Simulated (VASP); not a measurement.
# CoB2W2 (Immm) in VASP: further runs, part 2 of 3

VASP 6.6.1. Earlier steps stand in the parts before.

### 3 Single point, PBEsol (9.18 Å³/atom)

This run uses another cell than the first one, of 9.18 Å³/atom.

The input, INCAR:

```
SYSTEM = CoB2W2
PREC = Accurate ; ENCUT = 520
EDIFF = 1E-7 ; ISMEAR = 0
SIGMA = 0.1 ; LREAL = .FALSE.
LASPH = .TRUE. ; NELM = 60
ALGO = Fast ; ISIF = 2
LWAVE = .FALSE. ; LCHARG = .TRUE.
GGA = PS ; LELF = .TRUE.
LVHAR = .TRUE. ; NBANDS = 30
```

The input, KPOINTS:

```
Automatic mesh
0
G
  14 14 14
  0 0 0
```

The input, POSCAR:

```
CoB2W2
1.0
   -1.5326580273      2.1922827220      3.4141635199
    1.5326580273     -2.1922827220      3.4141635199
    1.5326580273      2.1922827220     -3.4141635199
Co B W
1 2 2
Direct
    0.0000000000      0.0000000000      0.0000000000
    0.7077195401      0.5000000000      0.2077195401
    0.2922804599      0.5000000000      0.7922804599
    0.2974965292      0.7974965292      0.5000000000
    0.7025034708      0.2025034708      0.5000000000
```

Potentials or basis: VASP PAW PBE potentials, release 64 (Co, B, W_sv).

Launch:

```bash
> cat potpaw_PBE.64/Co/POTCAR potpaw_PBE.64/B/POTCAR potpaw_PBE.64/W_sv/POTCAR > POTCAR
> mpirun -np 1 vasp_std > vasp.out
```

OUTCAR:

```text
SYSTEM = CoB2W2
   PREC = Accurate
   ENCUT = 520
   EDIFF = 1E-7
   ISMEAR = 0
   LREAL = .FALSE.
   LASPH = .TRUE.
   NELM = 60
   ISIF = 2
   GGA = PS

 ion  position               nearest neighbor table
   1  0.000  0.000  0.000-   3 2.00   2 2.00   3 2.00   2 2.00   5 2.54   5 2.54   4 2.54   4 2.54
                             4 2.59   5 2.59   4 2.59   5 2.59
   2  0.708  0.500  0.208-   3 1.82   1 2.00   1 2.00   4 2.26   4 2.26   5 2.26   5 2.26   5 2.40
                             4 2.40
   3  0.292  0.500  0.792-   2 1.82   1 2.00   1 2.00   4 2.26   4 2.26   5 2.26   5 2.26   5 2.40
                             4 2.40
   4  0.297  0.797  0.500-   2 2.26   2 2.26   3 2.26   3 2.26   3 2.40   2 2.40   1 2.54   1 2.54
                             1 2.59   1 2.59   5 2.75   5 2.75   5 2.75   5 2.75   5 2.77
   5  0.703  0.203  0.500-   3 2.26   2 2.26   3 2.26   2 2.26   2 2.40   3 2.40   1 2.54   1 2.54
                             1 2.59   1 2.59   4 2.75   4 2.75   4 2.75   4 2.75   4 2.77

  LATTYP: Found a body centered orthorhombic cell.
 ALAT       =     3.0653160546
 B/A-ratio  =     1.4303795648
 C/A-ratio  =     2.2276094596

  Lattice vectors:

[... 187 lines left out ...]
 val. band max:       13.1777792107   @ k =   0.2143  -0.2143   0.0714
 cond. band min:      13.1818312273   @ k =  -0.3571  -0.1429   0.0714
 fundamental gap:      0.0040520166
 Fermi energy:        13.1799704926

 k-point     1 :       0.0000    0.0000    0.0000
  band No.  band energies     occupation
      1     -60.9634      2.00000
      2     -60.8184      2.00000
      3     -25.7319      2.00000
      4     -25.5289      2.00000
      5     -25.2508      2.00000
      6     -25.1640      2.00000
[... 781 lines left out ...]
     29      20.1599      0.00000
     30      21.5707      0.00000

 [... further k-points ...]

------------------------ aborting loop because EDIFF is reached ----------------------------------------

  FORCE on cell =-STRESS in cart. coord.  units (eV):
  Direction    XX          YY          ZZ          XY          YZ          ZX
  --------------------------------------------------------------------------------------
  -------------------------------------------------------------------------------------
  Total       12.1121007     12.1368766     12.0603517      0.0000000      0.0000000      0.0000000
  in kB      422.9060734    423.7711464    421.0992049      0.0000000      0.0000000      0.0000000
  external PRESSURE =     422.5921415 kB  Pullay stress =       0.0000000 kB

 VOLUME and BASIS-vectors are now :
 -----------------------------------------------------------------------------
  energy-cutoff  :      520.00
  volume of cell :       45.89
      direct lattice vectors                 reciprocal lattice vectors
    -1.532658027  2.192282722  3.414163520     0.000000000  0.228072773  0.146448756
     1.532658027 -2.192282722  3.414163520     0.326230634  0.000000000  0.146448756
     1.532658027  2.192282722 -3.414163520     0.326230634  0.228072773  0.000000000

 POSITION                                       TOTAL-FORCE (eV/Angst)
 -----------------------------------------------------------------------------------
      0.00000      0.00000      0.00000         0.000000     -0.000000      0.000000
      0.00000      0.91076      3.41416         0.000000      0.012507      0.000000
      1.53266      1.28152      0.00000        -0.000000     -0.012507      0.000000
      1.53266      0.00000      2.03140        -0.000000     -0.000000     -0.015848
      0.00000      2.19228      1.38276         0.000000     -0.000000      0.015848
 -----------------------------------------------------------------------------------
    total drift:                               -0.000000      0.000000     -0.000000

  FREE ENERGIE OF THE ION-ELECTRON SYSTEM (eV)
  ---------------------------------------------------
  free  energy   TOTEN  =       -51.4958016725 eV

  energy  without entropy=      -51.4843980532  energy(sigma->0) =      -51.49009986
```

OSZICAR:

```text
N       E                     dE             d eps       ncg     rms          rms(c)
DAV:   1     0.435715881634E+03    0.43572E+03   -0.22502E+04 26368   0.170E+03
DAV:   2    -0.306322034068E+02   -0.46635E+03   -0.45090E+03 26244   0.495E+02
DAV:   3    -0.571434621647E+02   -0.26511E+02   -0.25376E+02 29938   0.119E+02
DAV:   4    -0.579079629627E+02   -0.76450E+00   -0.75632E+00 32744   0.192E+01
[... 10 lines left out ...]
RMM:  15    -0.514957957459E+02   -0.52154E-05   -0.29990E-04 40133   0.868E-02    0.207E-02
RMM:  16    -0.514958042722E+02   -0.85264E-05   -0.73782E-05 38792   0.450E-02    0.201E-02
RMM:  17    -0.514958009701E+02    0.33021E-05   -0.20698E-05 34562   0.243E-02    0.396E-03
RMM:  18    -0.514958016320E+02   -0.66190E-06   -0.66528E-06 36926   0.116E-02    0.403E-03
RMM:  19    -0.514958016725E+02   -0.40475E-07   -0.89674E-07 31838   0.508E-03
   1 F= -.51495802E+02 E0= -.51490100E+02  d E =-.114036E-01
```

It took 5.9 min on 1 thread of Intel Xeon 6975P-C (Granite Rapids), shared host; peak memory 0.62 GiB.

Results:

- Free energy: -51.4958 eV
- Pressure: 42.3 GPa
- Largest force: 0.016 eV/Å
- Band gap on the k mesh: zero (an odd number of electrons rules out a gap without spin polarisation)

Forces in eV/Å, atoms in the order of the input:
```
Co   0.000  0.000  0.000
B    0.000  0.013  0.000
B    0.000 -0.013  0.000
W    0.000  0.000 -0.016
W    0.000  0.000  0.016
```

Stress tensor (GPa, compression positive):
```
42.29  0.00  0.00
 0.00 42.38  0.00
 0.00  0.00 42.11
```

Caveat: the cell stands under pressure; the PAW data sets were made with another functional, which shifts forces and pressure a little; spin-orbit coupling is left out, which moves the levels of the heavy elements; the run has no spin polarisation.

### 4 Single point, PBEsol (9.48 Å³/atom)

This run uses another cell than the first one, of 9.48 Å³/atom.

The input, INCAR:

```
PREC = Accurate
ENCUT = 520
EDIFF = 1E-6
ISMEAR = 0
SIGMA = 0.1
LREAL = F
LASPH = T
NELM = 80
ALGO = Fast
ISIF = 2
LWAVE = F
LCHARG = F
GGA = PS
NBANDS = 30
```

The input, KPOINTS:

```
regular mesh
0
Gamma
  14 14 14
```

The input, POSCAR:

```
CoB2W2
1.0
   -1.5493311858      2.2163088864      3.4509451301
    1.5493311858     -2.2163088864      3.4509451301
    1.5493311858      2.2163088864     -3.4509451301
Co B W
1 2 2
Direct
    0.0000000000      0.0000000000      0.0000000000
    0.7077003039      0.5000000000      0.2077003039
    0.2922996961      0.5000000000      0.7922996961
    0.2979082646      0.7979082646      0.5000000000
    0.7020917354      0.2020917354      0.5000000000
```

Launch:

```bash
> cat potpaw_PBE.64/Co/POTCAR potpaw_PBE.64/B/POTCAR potpaw_PBE.64/W_sv/POTCAR > POTCAR
> mpirun -np 1 vasp_std > vasp.out
```

Wall time 9 min (1 thread of Intel Xeon Platinum 8559C (Emerald Rapids), shared host); peak memory 0.66 GiB.

The run converged. Its results:

- Free energy: -51.8173 eV
- Pressure: 26.1 GPa
- Largest force: 0.014 eV/Å
- Band gap on the k mesh: zero (an odd number of electrons rules out a gap without spin polarisation)

Forces in eV/Å, atoms in the order of the input:
```
Co   0.000  0.000  0.000
B    0.000  0.006  0.000
B    0.000 -0.006  0.000
W    0.000  0.000 -0.014
W    0.000  0.000  0.014
```

Stress tensor (GPa, compression positive):
```
26.06  0.00  0.00
 0.00 26.15  0.00
 0.00  0.00 25.96
```

Levels at points of the mesh, in eV from the Fermi level:
```csv
k point,band 20,band 21,band 22,band 23,band 24,band 25
"(0.00, 0.00, 0.00)",-1.11,-0.79,-0.08,2.44,2.95,3.62
"(0.50, 0.00, 0.00)",-1.60,-0.13,0.58,0.73,1.71,1.78
"(0.00, 0.50, 0.00)",-1.38,-1.23,-0.30,2.60,2.68,3.42
"(0.50, 0.50, 0.00)",-1.41,-1.18,0.62,1.85,2.17,2.40
"(0.50, 0.50, 0.50)",-1.07,-0.78,-0.14,0.19,0.49,1.84
```

Caveat: the cell stands under pressure; the PAW data sets were made with another functional, which shifts forces and pressure a little; spin-orbit coupling is left out, which moves the levels of the heavy elements; the run has no spin polarisation. Spin polarisation is off, so any magnetic state and its effect on volume and gap are missing.

### 5 Single point, PBEsol (9.78 Å³/atom)

This run uses another cell than the first one, of 9.78 Å³/atom.

The input, INCAR:

```
SYSTEM = CoB2W2
  ALGO = Fast
  EDIFF = 1E-6
  ENCUT = 520
  GGA = PS
  ISIF = 2
  ISMEAR = 0
  LASPH = .True.
  LCHARG = .False.
  LREAL = .False.
  LWAVE = .False.
  NBANDS = 30
  NELM = 100
  PREC = Accurate
  SIGMA = 0.1
```

The input, KPOINTS:

```
k-points
0
Gamma
  14 14 14
  0 0 0
```

The input, POSCAR:

```
CoB2W2
1.0
   -1.5652125754      2.2399736872      3.4877089834
    1.5652125754     -2.2399736872      3.4877089834
    1.5652125754      2.2399736872     -3.4877089834
Co B W
1 2 2
Direct
    0.0000000000      0.0000000000      0.0000000000
    0.7074832374      0.5000000000      0.2074832374
    0.2925167626      0.5000000000      0.7925167626
    0.2983439080      0.7983439080      0.5000000000
    0.7016560920      0.2016560920      0.5000000000
```

Potentials or basis: VASP PAW PBE potentials, release 64 (Co, B, W_sv).

Launch:

```bash
> cat potpaw_PBE.64/Co/POTCAR potpaw_PBE.64/B/POTCAR potpaw_PBE.64/W_sv/POTCAR > POTCAR
> mpirun -np 1 vasp_std > vasp.out
```

OUTCAR:

```text
SYSTEM = CoB2W2
   EDIFF = 1E-6
   ENCUT = 520
   GGA = PS
   ISIF = 2
   ISMEAR = 0
   LASPH = .True.
   LREAL = .False.
   NELM = 100
   PREC = Accurate

 ion  position               nearest neighbor table
   1  0.000  0.000  0.000-   3 2.04   2 2.04   3 2.04   2 2.04   4 2.60   4 2.60   5 2.60   5 2.60
                             5 2.65   4 2.65   4 2.65   5 2.65
   2  0.707  0.500  0.207-   3 1.86   1 2.04   1 2.04   5 2.30   5 2.30   4 2.30   4 2.30   5 2.46
                             4 2.46
   3  0.293  0.500  0.793-   2 1.86   1 2.04   1 2.04   4 2.30   4 2.30   5 2.30   5 2.30   4 2.46
                             5 2.46
   4  0.298  0.798  0.500-   3 2.30   3 2.30   2 2.30   2 2.30   3 2.46   2 2.46   1 2.60   1 2.60
                             1 2.65   1 2.65   5 2.81   5 2.81   5 2.81   5 2.81   5 2.81
   5  0.702  0.202  0.500-   2 2.30   2 2.30   3 2.30   3 2.30   2 2.46   3 2.46   1 2.60   1 2.60
                             1 2.65   1 2.65   4 2.81   4 2.81   4 2.81   4 2.81   4 2.81

  LATTYP: Found a body centered orthorhombic cell.
 ALAT       =     3.1304251508
 B/A-ratio  =     1.4310987034
 C/A-ratio  =     2.2282653732

  Lattice vectors:

[... 188 lines left out ...]
 val. band max:       12.1907188717   @ k =  -0.2857  -0.4286   0.2857
 cond. band min:      12.1919738976   @ k =  -0.3571   0.5000   0.2857
 fundamental gap:      0.0012550259
 Fermi energy:        12.1909899951

 k-point     1 :       0.0000    0.0000    0.0000
  band No.  band energies     occupation
      1     -62.0411      2.00000
      2     -61.9322      2.00000
      3     -26.6550      2.00000
      4     -26.5175      2.00000
      5     -26.2803      2.00000
      6     -26.2030      2.00000
[... 781 lines left out ...]
     29      18.6346      0.00000
     30      20.1658      0.00000

 [... further k-points ...]

------------------------ aborting loop because EDIFF is reached ----------------------------------------

  FORCE on cell =-STRESS in cart. coord.  units (eV):
  Direction    XX          YY          ZZ          XY          YZ          ZX
  --------------------------------------------------------------------------------------
  -------------------------------------------------------------------------------------
  Total        3.7558637      3.7686532      3.7051867     -0.0000000      0.0000000      0.0000000
  in kB      123.0279896    123.4469249    121.3680021     -0.0000000      0.0000000      0.0000000
  external PRESSURE =     122.6143055 kB  Pullay stress =       0.0000000 kB

 VOLUME and BASIS-vectors are now :
 -----------------------------------------------------------------------------
  energy-cutoff  :      520.00
  volume of cell :       48.91
      direct lattice vectors                 reciprocal lattice vectors
    -1.565212575  2.239973687  3.487708983     0.000000000  0.223216908  0.143360585
     1.565212575 -2.239973687  3.487708983     0.319445427  0.000000000  0.143360585
     1.565212575  2.239973687 -3.487708983     0.319445427  0.223216908  0.000000000

 POSITION                                       TOTAL-FORCE (eV/Angst)
 -----------------------------------------------------------------------------------
      0.00000      0.00000      0.00000         0.000000      0.000000     -0.000000
      0.00000      0.92951      3.48771         0.000000      0.006470      0.000000
      1.56521      1.31046      0.00000        -0.000000     -0.006470     -0.000000
      1.56521      0.00000      2.08107        -0.000000      0.000000     -0.009792
      0.00000      2.23997      1.40664        -0.000000      0.000000      0.009792
 -----------------------------------------------------------------------------------
    total drift:                               -0.000000     -0.000000      0.000000

  FREE ENERGIE OF THE ION-ELECTRON SYSTEM (eV)
  ---------------------------------------------------
  free  energy   TOTEN  =       -51.9973762642 eV

  energy  without entropy=      -51.9854017216  energy(sigma->0) =      -51.99138899
```

OSZICAR:

```text
N       E                     dE             d eps       ncg     rms          rms(c)
DAV:   1     0.431839511170E+03    0.43184E+03   -0.22631E+04 26352   0.168E+03
DAV:   2    -0.313015115012E+02   -0.46314E+03   -0.44829E+03 26178   0.489E+02
DAV:   3    -0.575368010197E+02   -0.26235E+02   -0.25017E+02 30180   0.117E+02
DAV:   4    -0.583403784088E+02   -0.80358E+00   -0.79531E+00 33076   0.195E+01
DAV:   5    -0.583587249090E+02   -0.18347E-01   -0.18335E-01 32534   0.278E+00    0.472E+01
RMM:   6    -0.613201286445E+02   -0.29614E+01   -0.55180E+01 32063   0.579E+01    0.350E+01
RMM:   7    -0.535169294241E+02    0.78032E+01   -0.19041E+01 27231   0.304E+01    0.203E+01
RMM:   8    -0.527900559767E+02    0.72687E+00   -0.36544E+00 32743   0.153E+01    0.928E+00
RMM:   9    -0.520902770807E+02    0.69978E+00   -0.86332E-01 33369   0.601E+00    0.452E+00
RMM:  10    -0.520022423150E+02    0.88035E-01   -0.32001E-01 32626   0.244E+00    0.165E+00
RMM:  11    -0.519961620152E+02    0.60803E-02   -0.74141E-02 36357   0.153E+00    0.452E-01
RMM:  12    -0.519986763820E+02   -0.25144E-02   -0.21866E-02 36317   0.607E-01    0.484E-01
RMM:  13    -0.519972031170E+02    0.14733E-02   -0.43470E-03 32130   0.470E-01    0.573E-02
RMM:  14    -0.519973630262E+02   -0.15991E-03   -0.17248E-03 34899   0.168E-01    0.328E-02
RMM:  15    -0.519973709379E+02   -0.79116E-05   -0.26318E-04 37795   0.810E-02    0.177E-02
RMM:  16    -0.519973784024E+02   -0.74645E-05   -0.65114E-05 33939   0.428E-02    0.199E-02
RMM:  17    -0.519973756981E+02    0.27042E-05   -0.16709E-05 30839   0.233E-02    0.324E-03
RMM:  18    -0.519973762642E+02   -0.56611E-06   -0.56947E-06 27546   0.109E-02
   1 F= -.51997376E+02 E0= -.51991389E+02  d E =-.119745E-01
```

stdout:

```text
POSCAR found type information on POSCAR CoB W
 POSCAR found :  3 types and       5 ions
 scaLAPACK will be used
 -----------------------------------------------------------------------------
|                                                                             |
|                                                                             |
|     You enforced a specific xc type in the INCAR file but a different       |
|     I HOPE YOU KNOW WHAT YOU ARE DOING!                                     |
|                                                                             |
 -----------------------------------------------------------------------------

 LDA part: xc-table for (Slater+PW92), standard interpolation
 POSCAR, INCAR and KPOINTS ok, starting setup
 FFT: planning ... GRIDC
 FFT: planning ... GRID_SOFT
 FFT: planning ... GRID
 WAVECAR not read
 entering main loop
```

Wall time 9.6 min (1 thread of Intel Xeon Platinum 8559C (Emerald Rapids), shared host); peak memory 0.69 GiB.

Results:

```
Free energy            : -51.9974 eV
Pressure               : 12.3 GPa
Largest force          : 0.010 eV/Å
Band gap on the k mesh : zero (an odd number of electrons rules out a gap without spin polarisation)
```

Forces on the atoms (eV/Å):
```
Co   0.000  0.000  0.000
B    0.000  0.006  0.000
B    0.000 -0.006  0.000
W    0.000  0.000 -0.010
W    0.000  0.000  0.010
```

Stress tensor (GPa, compression positive):
```
12.30  0.00  0.00
 0.00 12.34  0.00
 0.00  0.00 12.14
```

Levels at points of the mesh, in eV from the Fermi level:
| k point | band 19 | band 20 | band 21 | band 22 | band 23 | band 24 | band 25 | band 26 |
| --- | --- | --- | --- | --- | --- | --- | --- | --- |
| (0.00, 0.00, 0.00) | -2.36 | -1.07 | -0.75 | -0.09 | 2.32 | 2.84 | 3.48 | 4.01 |
| (0.50, 0.00, 0.00) | -2.55 | -1.53 | -0.13 | 0.56 | 0.70 | 1.65 | 1.75 | 2.27 |
| (0.00, 0.50, 0.00) | -1.87 | -1.32 | -1.17 | -0.29 | 2.48 | 2.58 | 3.27 | 4.46 |
| (0.50, 0.50, 0.00) | -1.49 | -1.34 | -1.12 | 0.58 | 1.78 | 2.10 | 2.30 | 3.16 |
| (0.50, 0.50, 0.50) | -2.22 | -1.05 | -0.75 | -0.11 | 0.18 | 0.51 | 1.80 | 2.08 |

Caveat: the cell stands under pressure; the PAW data sets were made with another functional, which shifts forces and pressure a little; spin-orbit coupling is left out, which moves the levels of the heavy elements; the run has no spin polarisation. Spin polarisation is off, so any magnetic state and its effect on volume and gap are missing.

### 6 Single point, PBEsol (11.09 Å³/atom)

This run uses another cell than the first one, of 11.09 Å³/atom.

The input, INCAR:

```
SYSTEM = CoB2W2
PREC = Accurate
ENCUT = 520
EDIFF = 1E-7
ISMEAR = 0
SIGMA = 0.1
LREAL = .FALSE.
LASPH = .TRUE.
NELM = 60
ALGO = Fast
ISIF = 2
LWAVE = .FALSE.
LCHARG = .TRUE.
GGA = PS
LELF = .TRUE.
LVHAR = .TRUE.
NBANDS = 30
```

The input, KPOINTS:

```
regular mesh
0
G
  14 14 14
  0 0 0
```

The input, POSCAR:

```
CoB2W2
1.0
   -1.6282762375      2.3384083289      3.6419082585
    1.6282762375     -2.3384083289      3.6419082585
    1.6282762375      2.3384083289     -3.6419082585
Co B W
1 2 2
Direct
    0.0000000000      0.0000000000      0.0000000000
    0.7052119086      0.5000000000      0.2052119086
    0.2947880914      0.5000000000      0.7947880914
    0.3009948128      0.8009948128      0.5000000000
    0.6990051872      0.1990051872      0.5000000000
```

Potentials or basis: VASP PAW PBE potentials, release 64 (Co, B, W_sv).

Launch:

```bash
> cat potpaw_PBE.64/Co/POTCAR potpaw_PBE.64/B/POTCAR potpaw_PBE.64/W_sv/POTCAR > POTCAR
> mpirun -np 1 vasp_std > vasp.out
```

Wall time 9.2 min (1 thread of Intel Xeon 6975P-C (Granite Rapids), shared host); peak memory 0.73 GiB.

The run converged. Its results:

```
Free energy            : -51.5964 eV
Pressure               : -27.4 GPa
Largest force          : 0.013 eV/Å
Band gap on the k mesh : zero (an odd number of electrons rules out a gap without spin polarisation)
```

Forces on the atoms (eV/Å):
```
Co   0.000  0.000  0.000
B    0.000  0.007  0.000
B    0.000 -0.007  0.000
W    0.000  0.000 -0.013
W    0.000  0.000  0.013
```

Stress tensor (GPa, compression positive):
```
-27.39   0.00   0.00
  0.00 -27.35   0.00
  0.00   0.00 -27.48
```

Levels at points of the mesh, in eV from the Fermi level:
```csv
k point,band 18,band 19,band 20,band 21,band 22,band 23,band 24,band 25,band 26,band 27
"(0.00, 0.00, 0.00)",-2.35,-1.90,-0.91,-0.57,-0.12,1.90,2.45,2.93,3.26,4.24
"(0.50, 0.00, 0.00)",-2.32,-2.17,-1.27,-0.15,0.47,0.62,1.46,1.60,1.97,3.21
"(0.00, 0.50, 0.00)",-2.33,-1.53,-1.11,-0.93,-0.27,2.04,2.22,2.74,3.84,4.03
"(0.50, 0.50, 0.00)",-2.52,-1.44,-1.04,-0.89,0.44,1.50,1.86,1.92,2.63,2.89
"(0.50, 0.50, 0.50)",-1.86,-1.76,-0.98,-0.65,-0.01,0.09,0.67,1.71,1.76,2.17
```

Caveat: the cell stands under tension; the PAW data sets were made with another functional, which shifts forces and pressure a little; spin-orbit coupling is left out, which moves the levels of the heavy elements; the run has no spin polarisation. Spin polarisation is off, so any magnetic state and its effect on volume and gap are missing.

(Part 2 of 3 ends here.)
